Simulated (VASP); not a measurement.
# Si2Ni: the relaxed cell at several levels of theory, part 2 of 3

Aim: relax Si2Ni at several levels of theory and compare the cells. The starting structure is a measured crystal structure from the Crystallography Open Database. The first relaxation on each setting starts from this cell expanded by 3 % in volume.

VASP 6.6.1.

Results so far: PBEsol 13.07 Å³ an atom; LDA 12.78 Å³ an atom.

### Step 4. Relaxation with PBE

Level of this step: PBE, spin-polarised from an antiferromagnetic start; plane waves and PAW (Ni, Si) (VASP).

PBE, the usual starting point, adds the gradient of the density.

File INCAR:

```
SYSTEM = Si2Ni
PREC = Accurate
ENCUT = 450
EDIFF = 1E-06
NELM = 100
ISMEAR = 0
SIGMA = 0.05
LREAL = .FALSE.
ALGO = Normal
GGA = PE
NBANDS = 27
ISPIN = 2
MAGMOM = 1 -1 0 0 0 0
LASPH = .TRUE.
LMAXMIX = 4
LORBIT = 11
LWAVE = .FALSE.
LCHARG = .FALSE.
KPAR = 8
IBRION = 2
NSW = 50
ISIF = 3
EDIFFG = -0.006
```

File POSCAR:

```
Si2Ni
1.0
    0.0000000000      2.7297641168      2.7297641168
    2.7297641168      0.0000000000      2.7297641168
    5.4595282337      5.4595282337      0.0000000000
Ni Si
2 4
Direct
    0.0000000000      0.0000000000      0.0000000000
    0.0000000000      0.0000000000      0.5000000000
    0.7500000000      0.7500000000      0.3750000000
    0.7500000000      0.7500000000      0.8750000000
    0.2500000000      0.2500000000      0.1250000000
    0.2500000000      0.2500000000      0.6250000000
```

File KPOINTS:

```
Automatic mesh
0
Gamma
10 10 10
0 0 0
```

The projector-augmented-wave data sets are Ni and Si (PBE family, release 64).

On the command line:

```console
$ mpirun -np 8 vasp_std
```

Log:

```text
[banner, memory and clock lines left out]
running    8 mpi-ranks, on    1 nodes
[...]
[... a notice as in an earlier step ...]

 LDA part: xc-table for (Slater+PW92), standard interpolation
 POSCAR, INCAR and KPOINTS ok, starting setup
[...]
entering main loop
       N       E                     dE             d eps       ncg     rms          rms(c)
DAV:   1     0.183731985831E+03    0.18373E+03   -0.13781E+04 12528   0.123E+03
DAV:   2    -0.246785287176E+02   -0.20841E+03   -0.19745E+03 12635   0.276E+02
DAV:   3    -0.381297508591E+02   -0.13451E+02   -0.13006E+02 15597   0.801E+01
DAV:   4    -0.385228418385E+02   -0.39309E+00   -0.39057E+00 15468   0.129E+01
[...]
DAV:  14    -0.347372181380E+02    0.68827E-05   -0.51102E-05 15124   0.113E-01    0.348E-02
DAV:  15    -0.347372194899E+02   -0.13519E-05   -0.34084E-05 16708   0.748E-02    0.492E-03
DAV:  16    -0.347372200576E+02   -0.56769E-06   -0.35705E-06 14567   0.124E-02
   1 F= -.34737220E+02 E0= -.34735871E+02  d E =-.347372E+02  mag=    -0.0000
[... from here on, the cycles between the ionic steps are left out ...]
   2 F= -.34738105E+02 E0= -.34736778E+02  d E =-.884595E-03  mag=     0.0000
   3 F= -.34739641E+02 E0= -.34738314E+02  d E =-.242058E-02  mag=     0.0000
   4 F= -.34739634E+02 E0= -.34738307E+02  d E =-.241414E-02  mag=     0.0000
   5 F= -.34739640E+02 E0= -.34738313E+02  d E =-.241949E-02  mag=    -0.0000
   6 F= -.34739711E+02 E0= -.34738391E+02  d E =-.710269E-04  mag=    -0.0000
   7 F= -.34739748E+02 E0= -.34738437E+02  d E =-.108575E-03  mag=    -0.0000
   8 F= -.34739757E+02 E0= -.34738450E+02  d E =-.851327E-05  mag=    -0.0000
   9 F= -.34739758E+02 E0= -.34738450E+02  d E =-.103398E-04  mag=     0.0000
  10 F= -.34739759E+02 E0= -.34738452E+02  d E =-.109074E-04  mag=    -0.0000
  11 F= -.34739777E+02 E0= -.34738474E+02  d E =-.175631E-04  mag=    -0.0000
  12 F= -.34739779E+02 E0= -.34738479E+02  d E =-.198439E-04  mag=     0.0000
[...]
reached required accuracy - stopping structural energy minimisation
```

The job ended after 4 min (8 MPI ranks of AMD EPYC 9R45, shared host; peak memory 3.8 GiB).

Parts of OUTCAR (step 4):

```text
  Total       -0.0355092     -0.0355092     -0.0355092     -0.0056954      0.0056954      0.0056954
  in kB       -0.7046596     -0.7046596     -0.7046596     -0.1130225      0.1130225      0.1130225
  external PRESSURE =      -0.7046596 kB  Pullay stress =       0.0000000 kB

 POSITION                                       TOTAL-FORCE (eV/Angst)
 -----------------------------------------------------------------------------------
      2.72524     -0.00000      2.72524        -0.000000      0.000000      0.000000
      5.44546      2.72022      2.73026        -0.000000      0.000000      0.000000
      4.08570      4.08570      4.09001        -0.001214     -0.001214      0.001214
      6.80592      6.80592      4.09503        -0.001214     -0.001214      0.001214
      1.35976      1.35976      1.36548         0.001214      0.001214     -0.001214
      4.07998      4.07998      1.37050         0.001214      0.001214     -0.001214
 -----------------------------------------------------------------------------------
    total drift:                                0.000000      0.000000      0.000000

  FREE ENERGIE OF THE ION-ELECTRON SYSTEM (eV)
  ---------------------------------------------------
  free  energy   TOTEN  =       -34.7397788725 eV

  energy  without entropy=      -34.7371784593  energy(sigma->0) =      -34.73847867

 magnetization (x)
# of ion       s       p       d       tot
------------------------------------------
    1       -0.000  -0.000  -0.000  -0.000
    2        0.000   0.000   0.000   0.000
    3        0.000   0.000   0.000   0.000
    4       -0.000  -0.000   0.000  -0.000
    5       -0.000  -0.000   0.000  -0.000
    6        0.000   0.000   0.000   0.000
--------------------------------------------------
tot          0.000   0.000   0.000   0.000

[... 2 parts as in an earlier step ...]

[... 2 further parts left out ...]
[key lines of the parts left out:]
E-fermi :  10.0988
```

Logs of long relaxations may skip ionic steps without a mark.

With PBE the relaxed cell holds 13.456 Å³ an atom, +2.21 % against the measured cell, with a = 5.445 Å. That is +2.99 % from PBEsol.

### Step 5. Relaxation with PBEsol + D3(BJ)

D3 with Becke-Johnson damping keeps a finite attraction at short range. This run starts from the cell of an earlier relaxation, which isn't shown; the restart sets up the plane waves anew.

INCAR: that of step 4 with these lines changed.

```diff
@@ -9,3 +9,4 @@
 ALGO = Normal
-GGA = PE
+GGA = PS
+IVDW = 12
 NBANDS = 27
```

File POSCAR:

```
Si2Ni
1.0
    0.0000000000      2.6686739094      2.6686739094
    2.6686739094      0.0000000000      2.6686739094
    5.3382680735      5.3382680735     -0.0009202546
Ni Si
2 4
Direct
    0.0000000000      0.0000000000      0.0000000000
    0.0000000000      0.0000000000      0.5000000000
    0.7501426639      0.7501426639      0.3747860041
    0.7501426639      0.7501426639      0.8747860041
    0.2498573361      0.2498573361      0.1252139959
    0.2498573361      0.2498573361      0.6252139959
```

KPOINTS is that of step 4.

On the command line:

```console
$ mpirun -np 8 vasp_std
```

Log:

```text
[banner, memory and clock lines left out]
running    8 mpi-ranks, on    1 nodes
[...]
[... a notice as in an earlier step ...]

 [... a notice as in an earlier step ...]

 LDA part: xc-table for (Slater+PW92), standard interpolation
 POSCAR, INCAR and KPOINTS ok, starting setup
[...]
entering main loop
       N       E                     dE             d eps       ncg     rms          rms(c)
DAV:   1     0.185702454798E+03    0.18570E+03   -0.13868E+04 12560   0.125E+03
DAV:   2    -0.279839555473E+02   -0.21369E+03   -0.20234E+03 12677   0.281E+02
DAV:   3    -0.419427907553E+02   -0.13959E+02   -0.13521E+02 15360   0.823E+01
DAV:   4    -0.423477548146E+02   -0.40496E+00   -0.40200E+00 15599   0.132E+01
[...]
DAV:  14    -0.379267984545E+02    0.13281E-04   -0.27608E-05 17780   0.913E-02    0.324E-02
DAV:  15    -0.379267951572E+02    0.32973E-05   -0.14354E-05 19267   0.514E-02    0.814E-03
DAV:  16    -0.379267948583E+02    0.29883E-06   -0.11731E-06  8076   0.139E-02
   1 F= -.40346460E+02 E0= -.40345059E+02  d E =-.403465E+02  mag=     0.0000
[...]
N       E                     dE             d eps       ncg     rms          rms(c)
DAV:   1    -0.379305388939E+02   -0.37437E-02   -0.81016E-03 14825   0.133E+00    0.277E-01
DAV:   2    -0.379321047556E+02   -0.15659E-02   -0.15194E-02 15151   0.243E+00    0.423E-01
DAV:   3    -0.379297086418E+02    0.23961E-02   -0.69563E-03 14852   0.169E+00    0.507E-02
DAV:   4    -0.379296870400E+02    0.21602E-04   -0.22838E-04 13793   0.911E-02    0.207E-02
DAV:   5    -0.379296814290E+02    0.56111E-05   -0.16856E-05 17375   0.697E-02    0.542E-03
DAV:   6    -0.379296814617E+02   -0.32708E-07   -0.22049E-06 11067   0.980E-03
   2 F= -.40346468E+02 E0= -.40345078E+02  d E =-.789092E-05  mag=    -0.0000
 trial-energy change:   -0.000008  1 .order   -0.000027   -0.000084    0.000030
 step:   0.4850(harm=  0.7375)  dis= 0.00003  next Energy=   -40.346478 (dE=-0.182E-04)
 reached required accuracy - stopping structural energy minimisation
```

The job ended after 72 s (8 MPI ranks; peak memory 3.7 GiB; 9.2 min of CPU time).

Parts of OUTCAR (step 5):

```text
 Edisp (eV)   -2.41966

 Edisp (eV)   -2.41679

  Total      -0.02337    -0.02337    -0.02337    -0.00016     0.00016     0.00016
  in kB      -0.49179    -0.49179    -0.49179    -0.00342     0.00342     0.00342
  external pressure =       -0.49 kB  Pullay stress =        0.00 kB

 POSITION                                       TOTAL-FORCE (eV/Angst)
 -----------------------------------------------------------------------------------
      8.01063      5.34136      2.66645        -0.000000     -0.000000      0.000000
      5.33995      2.67068      2.66786        -0.000000     -0.000000      0.000000
      4.00425      4.00425      4.00355        -0.002570     -0.002570      0.002570
      6.67493      6.67493      4.00215        -0.002570     -0.002570      0.002570
      1.33569      1.33569      1.33358         0.002570      0.002570     -0.002570
      4.00637      4.00637      1.33217         0.002570      0.002570     -0.002570
 -----------------------------------------------------------------------------------
    total drift:                                0.000000      0.000000      0.000000

  FREE ENERGIE OF THE ION-ELECTRON SYSTEM (eV)
  ---------------------------------------------------
  free  energy   TOTEN  =       -40.3464675341 eV

  energy  without entropy=      -40.3436878320  energy(sigma->0) =      -40.34507768

 magnetization (x)
# of ion       s       p       d       tot
------------------------------------------
    1       -0.000  -0.000  -0.000  -0.000
    2        0.000   0.000   0.000   0.000
    3       -0.000  -0.000   0.000  -0.000
    4        0.000   0.000   0.000   0.000
    5        0.000   0.000   0.000   0.000
    6       -0.000  -0.000   0.000  -0.000
--------------------------------------------------
tot          0.000   0.000   0.000   0.000

[... 2 parts as in an earlier step ...]

[... 2 further parts left out ...]
[key lines of the parts left out:]
E-fermi :  10.9757
```

With PBEsol + D3(BJ) the relaxed cell holds 12.689 Å³ an atom, -3.62 % against the measured cell, with a = 5.340 Å. That is -2.88 % from PBEsol.

### Step 6. Relaxation with r2SCAN

r2SCAN adds the kinetic-energy density, costs more than a GGA and is run with LASPH. This run starts from the cell of an earlier relaxation, which isn't shown; the restart sets up the plane waves anew.

INCAR: that of step 5 with these lines changed.

```diff
@@ -9,4 +9,4 @@
 ALGO = Normal
-GGA = PS
-IVDW = 12
+METAGGA = R2SCAN
+LASPH = .TRUE.
 NBANDS = 27
@@ -14,3 +14,2 @@
 MAGMOM = 1 -1 0 0 0 0
-LASPH = .TRUE.
 LMAXMIX = 4
```

File POSCAR:

```
Si2Ni
1.0
    0.0000000000      2.6929788399      2.6929788399
    2.6929788399      0.0000000000      2.6929788399
    5.3836409846      5.3836409846      0.0023166952
Ni Si
2 4
Direct
    0.0000000000      0.0000000000      0.0000000000
    0.0000000000      0.0000000000      0.5000000000
    0.7500074377      0.7500074377      0.3749888434
    0.7500074377      0.7500074377      0.8749888434
    0.2499925623      0.2499925623      0.1250111566
    0.2499925623      0.2499925623      0.6250111566
```

KPOINTS is that of step 5.

On the command line:

```console
$ mpirun -np 8 vasp_std
```

Log:

```text
[banner, memory and clock lines left out]
running    8 mpi-ranks, on    1 nodes
[...]
[... a notice as in an earlier step ...]

 [... a notice as in an earlier step ...]

 LDA part: xc-table for (None), standard interpolation
 POSCAR, INCAR and KPOINTS ok, starting setup
[...]
entering main loop
       N       E                     dE             d eps       ncg     rms          rms(c)
DAV:   1     0.163992081273E+03    0.16399E+03   -0.14337E+04 12544   0.129E+03
DAV:   2    -0.540873986222E+02   -0.21808E+03   -0.20650E+03 12648   0.288E+02
DAV:   3    -0.684053934400E+02   -0.14318E+02   -0.13904E+02 15539   0.858E+01
DAV:   4    -0.687866677845E+02   -0.38127E+00   -0.37879E+00 15491   0.130E+01
[...]
DAV:  14    -0.610671979133E+02   -0.55253E-05   -0.30640E-05 16203   0.567E-02    0.264E-02
DAV:  15    -0.610671982221E+02   -0.30879E-06   -0.11409E-05 16826   0.458E-02    0.546E-03
DAV:  16    -0.610671984829E+02   -0.26079E-06   -0.17253E-06  9026   0.109E-02
   1 F= -.61067198E+02 E0= -.61065764E+02  d E =-.610672E+02  mag=     0.0000
[...]
reached required accuracy - stopping structural energy minimisation
```

The job ended after 3.2 min (8 MPI ranks; peak memory 3.6 GiB; 25 min of CPU time).

Parts of OUTCAR (step 6):

```text
  Total       -0.0101548     -0.0101548     -0.0101548      0.0273521     -0.0273521     -0.0273521
  in kB       -0.2084033     -0.2084033     -0.2084033      0.5613350     -0.5613350     -0.5613350
  external PRESSURE =      -0.2084033 kB  Pullay stress =       0.0000000 kB

 POSITION                                       TOTAL-FORCE (eV/Angst)
 -----------------------------------------------------------------------------------
      0.00000      0.00000      0.00000         0.000000     -0.000000      0.000000
      2.69182      2.69182      0.00116         0.000000     -0.000000      0.000000
      4.03856      4.03856      4.04038         0.002895      0.002895     -0.002895
      6.73038      6.73038      4.04154         0.002895      0.002895     -0.002895
      1.34624      1.34624      1.34674        -0.002895     -0.002895      0.002895
      4.03806      4.03806      1.34790        -0.002895     -0.002895      0.002895
 -----------------------------------------------------------------------------------
    total drift:                               -0.000000      0.000000      0.000000

  FREE ENERGIE OF THE ION-ELECTRON SYSTEM (eV)
  ---------------------------------------------------
  free  energy   TOTEN  =       -61.0671984829 eV

  energy  without entropy=      -61.0643286178  energy(sigma->0) =      -61.06576355

 magnetization (x)
# of ion       s       p       d       tot
------------------------------------------
    1       -0.000  -0.000   0.000  -0.000
    2        0.000   0.000  -0.000   0.000
    3       -0.000  -0.000   0.000  -0.000
    4        0.000   0.000   0.000   0.000
    5        0.000   0.000   0.000   0.000
    6       -0.000  -0.000   0.000  -0.000
--------------------------------------------------
tot          0.000   0.000   0.000   0.000

[... 2 parts as in an earlier step ...]

[... 2 further parts left out ...]
[key lines of the parts left out:]
E-fermi :  10.7027
```

With r2SCAN the relaxed cell holds 13.011 Å³ an atom, -1.17 % against the measured cell, with a = 5.385 Å. That is -0.41 % from PBEsol.

### Step 7. Relaxation with PBEsol+U (Ni d 6.2 eV)

The U is chosen by hand, not computed for this crystal, and pushes the named shell towards whole occupations. This run starts from the cell of an earlier relaxation, which isn't shown; the restart sets up the plane waves anew.

INCAR: that of step 6 with these lines changed.

```diff
@@ -9,4 +9,3 @@
 ALGO = Normal
-METAGGA = R2SCAN
-LASPH = .TRUE.
+GGA = PS
 NBANDS = 27
@@ -14,2 +13,9 @@
 MAGMOM = 1 -1 0 0 0 0
+LDAU = .TRUE.
+LDAUTYPE = 2
+LDAUL = 2 -1
+LDAUU = 6.2 0
+LDAUJ = 0 0
+LDAUPRINT = 1
+LASPH = .TRUE.
 LMAXMIX = 4
```

File POSCAR:

```
Si2Ni
1.0
    0.0000000000      2.6595518316      2.6595518316
    2.6595518316      0.0000000000      2.6595518316
    5.3104881356      5.3104881356      0.0086155277
Ni Si
2 4
Direct
    0.0000000000      0.0000000000      0.0000000000
    0.0000000000      0.0000000000      0.5000000000
    0.7496890178      0.7496890178      0.3754664734
    0.7496890178      0.7496890178      0.8754664734
    0.2503109822      0.2503109822      0.1245335266
    0.2503109822      0.2503109822      0.6245335266
```

KPOINTS is that of step 6.

On the command line:

```console
$ mpirun -np 8 vasp_std
```

Log:

```text
[... set-up lines as in an earlier step ...]
 entering main loop
       N       E                     dE             d eps       ncg     rms          rms(c)
DAV:   1     0.192573280685E+03    0.19257E+03   -0.14167E+04 12568   0.127E+03
DAV:   2    -0.171644973463E+02   -0.20974E+03   -0.19946E+03 12641   0.280E+02
DAV:   3    -0.320256409984E+02   -0.14861E+02   -0.14562E+02 14943   0.917E+01
DAV:   4    -0.323547673061E+02   -0.32913E+00   -0.32671E+00 15360   0.125E+01
[...]
DAV:  13    -0.309261454444E+02   -0.91229E-04   -0.16041E-04 17407   0.270E-01    0.370E-02
DAV:  14    -0.309261477725E+02   -0.23281E-05   -0.28753E-05 14441   0.507E-02    0.169E-02
DAV:  15    -0.309261473260E+02    0.44649E-06   -0.31312E-06 13019   0.375E-02
   1 F= -.30926147E+02 E0= -.30924392E+02  d E =-.309261E+02  mag=     0.0000
[...]
N       E                     dE             d eps       ncg     rms          rms(c)
DAV:   1    -0.309285739696E+02   -0.24262E-02   -0.22690E-02 14620   0.244E+00    0.470E-01
[...]
DAV:   4    -0.309260929755E+02    0.53234E-04   -0.41639E-04 13388   0.122E-01    0.285E-02
DAV:   5    -0.309260805300E+02    0.12445E-04   -0.22299E-05 17811   0.869E-02    0.989E-03
DAV:   6    -0.309260802188E+02    0.31123E-06   -0.56165E-06 16712   0.228E-02
   2 F= -.30926080E+02 E0= -.30924341E+02  d E =0.671072E-04  mag=     0.0000
 trial-energy change:    0.000067  1 .order    0.000014   -0.000188    0.000216
 step:   0.2996(harm=  0.4657)  dis= 0.00001  next Energy=   -30.926174 (dE=-0.267E-04)
[...]
N       E                     dE             d eps       ncg     rms          rms(c)
DAV:   1    -0.309273876124E+02   -0.13071E-02   -0.11142E-02 14612   0.172E+00    0.327E-01
DAV:   2    -0.309285981175E+02   -0.12105E-02   -0.19258E-02 14902   0.291E+00    0.395E-01
DAV:   3    -0.309262019392E+02    0.23962E-02   -0.79248E-03 14545   0.190E+00    0.607E-02
DAV:   4    -0.309261671163E+02    0.34823E-04   -0.19626E-04 13369   0.101E-01    0.167E-02
DAV:   5    -0.309261624891E+02    0.46273E-05   -0.12929E-05 18048   0.602E-02    0.549E-03
DAV:   6    -0.309261627022E+02   -0.21309E-06   -0.16615E-06  9018   0.105E-02
   3 F= -.30926163E+02 E0= -.30924411E+02  d E =-.153761E-04  mag=    -0.0000
[...]
reached required accuracy - stopping structural energy minimisation
```

Elapsed: 89 s, on 8 MPI ranks; peak memory 3.6 GiB.

Parts of OUTCAR (step 7):

```text
  Total        0.0024609      0.0024609      0.0024609     -0.0032387      0.0032387      0.0032387
  in kB        0.0525606      0.0525606      0.0525606     -0.0691713      0.0691713      0.0691713
  external PRESSURE =       0.0525606 kB  Pullay stress =       0.0000000 kB

 POSITION                                       TOTAL-FORCE (eV/Angst)
 -----------------------------------------------------------------------------------
      0.00000      0.00000      0.00000         0.000000     -0.000000      0.000000
      2.65465      2.65465      0.00436         0.000000     -0.000000      0.000000
      3.98689      3.98689      3.99016        -0.000585     -0.000585      0.000585
      6.64154      6.64154      3.99452        -0.000585     -0.000585      0.000585
      1.32678      1.32678      1.33224         0.000585      0.000585     -0.000585
      3.98143      3.98143      1.33660         0.000585      0.000585     -0.000585
 -----------------------------------------------------------------------------------
    total drift:                                0.000000     -0.000000     -0.000000

  FREE ENERGIE OF THE ION-ELECTRON SYSTEM (eV)
  ---------------------------------------------------
  free  energy   TOTEN  =       -30.9261627022 eV

  energy  without entropy=      -30.9226597431  energy(sigma->0) =      -30.92441122

 magnetization (x)
# of ion       s       p       d       tot
------------------------------------------
    1        0.000  -0.000   0.000   0.000
    2       -0.000   0.000  -0.000  -0.000
    3       -0.000  -0.000   0.000  -0.000
    4        0.000   0.000   0.000   0.000
    5        0.000   0.000   0.000   0.000
    6       -0.000  -0.000   0.000  -0.000
--------------------------------------------------
tot          0.000   0.000   0.000   0.000

[... 2 parts as in an earlier step ...]

[... 2 further parts left out ...]
[key lines of the parts left out:]
E-fermi :  10.7647
```

With PBEsol+U (Ni d 6.2 eV) the relaxed cell holds 12.503 Å³ an atom, -5.04 % against the measured cell, with a = 5.314 Å. That is -4.31 % from PBEsol. Its typed moments collapsed, which another start might have kept.

(Continued in part 3 of 3.)

[Lines on the potential files, build, host, timing and source positions are cut from VASP's logs without a mark.]

[Logs are printed without paths, hosts, clocks, repeated set-up lines and the standing remarks that a program may print on its own settings, such as how far it seeks lower states.]

[Hosts, paths, dates, database ids (printed as entryN), source tags and the programs' standing remarks are cut or masked in the printed files.]
